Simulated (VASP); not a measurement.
**From an unnamed-code input to VASP: BAsO₄ (strained measured structure)**

Unnamed-code input

```yaml
crystal:
  lattice:
    - [-2.1620626929, 2.2425709915, 3.4066318788]
    - [2.1620626929, -2.2425709915, 3.4066318788]
    - [2.1620626929, 2.2425709915, -3.4066318788]
  atoms:
    - { symbol: B, position: [0.7487455604, 0.2487455604, 0.5] }
    - { symbol: As, position: [0.0033465678, 0.0033465678, 0.0] }
    - { symbol: O, position: [0.4090614806, 0.3004966933, 0.4453158654] }
    - { symbol: O, position: [0.7022375824, 0.1425254305, 0.1110974497] }
    - { symbol: O, position: [0.8551808279, 0.9637456152, 0.5546841346] }
    - { symbol: O, position: [0.0314279808, 0.5911401327, 0.8889025503] }
kpoints:
  mp_grid: { grid: [8, 8, 8] }
  band_path:
    path:
      - [0.0, 0.0, 0.0]
      - [0.0, 0.0, 0.5]
      - [0.25, 0.25, 0.25]
      - [0.0, 0.5, 0.0]
      - [0.5, 0.5, -0.5]
      - [0.358338295, 0.641661705, -0.358338295]
      - [-0.358338295, 0.358338295, 0.358338295]
      - [-0.21667659, 0.21667659, 0.5]
      - [0.5, 0.5, -0.21667659]
      - [0.40625, -0.40625, -0.427083]
    npoints: 1
hamiltonian:
  xc: pbe
scf:
  occupations: { method: fermi_dirac, width: 0.02 }
  n_extra_bands: 5
output:
  forces: true
  stress: true
  eigenvalues: true
```

Q: Which VASP files do the same job?

A: 

INCAR

```
GGA = PE
LCHARG = .TRUE.
EDIFF = 1E-7
LWAVE = .FALSE.
ENCUT = 520
NSW = 0
IBRION = -1
LELF = .TRUE.
PREC = Accurate
NBANDS = 25
LREAL = .FALSE.
SIGMA = 0.02
ISMEAR = -1
ISIF = 2
LASPH = .TRUE.
NELM = 120
```

KPOINTS

```
KPOINTS created by Atomic Simulation Environment
0
Gamma
8 8 8
0 0 0
```

KPOINTS_OPT

```
special points
10
Reciprocal
0.0000000000 0.0000000000 0.0000000000 1
0.0000000000 0.0000000000 0.5000000000 1
0.2500000000 0.2500000000 0.2500000000 1
0.0000000000 0.5000000000 0.0000000000 1
0.5000000000 0.5000000000 -0.5000000000 1
0.3583382950 0.6416617050 -0.3583382950 1
-0.3583382950 0.3583382950 0.3583382950 1
-0.2166765900 0.2166765900 0.5000000000 1
0.5000000000 0.5000000000 -0.2166765900 1
0.4062500000 -0.4062500000 -0.4270830000 1
```

POSCAR

```
B  As O
 1.0000000000000000
    -2.1620626929000002    2.2425709915000001    3.4066318787999998
     2.1620626929000002   -2.2425709915000001    3.4066318787999998
     2.1620626929000002    2.2425709915000001   -3.4066318787999998
 B   As  O
   1   1   4
Cartesian
 -0.0000000000000001  2.2425709915000001  1.6947691117541226
 -0.0000000000000000  0.0000000000000000  0.0228010492569076
  0.7280769427190662  1.2421166846286713  0.9001762718132824
 -0.9699331110680377  1.5043381534072295  2.4993284961812017
  1.4339857501809334  1.0004543068713287  4.3068081506132820
  3.1319958039680387  0.7382328380927705 -0.9073033826187967
```

VASP ran with the recommended PBE PAW datasets (32 valence electrons in the cell). Other inputs would serve too.

```json
{"": "gap between bands v and c", "unnamed code": "4.86 eV", "VASP": "4.82 eV"}
{"": "least direct gap", "unnamed code": "5.31 eV", "VASP": "5.28 eV"}
{"": "pressure", "unnamed code": "9.0 GPa", "VASP": "11.2 GPa"}
{"": "largest force", "unnamed code": "0.59 eV/Å", "VASP": "0.94 eV/Å"}
```

Each program uses its own PAW datasets. VASP's cell holds 32 valence electrons and the unnamed code's 42. The unnamed code's stress includes a Pulay correction; VASP's doesn't.

Run time: the PBE single point behind this (6 atoms in its input) took 4.3 min on one MPI rank of Intel Xeon Platinum 8488C. Launch command: `mpirun -np 1 vasp_std`. The host was shared, so the time is rough.
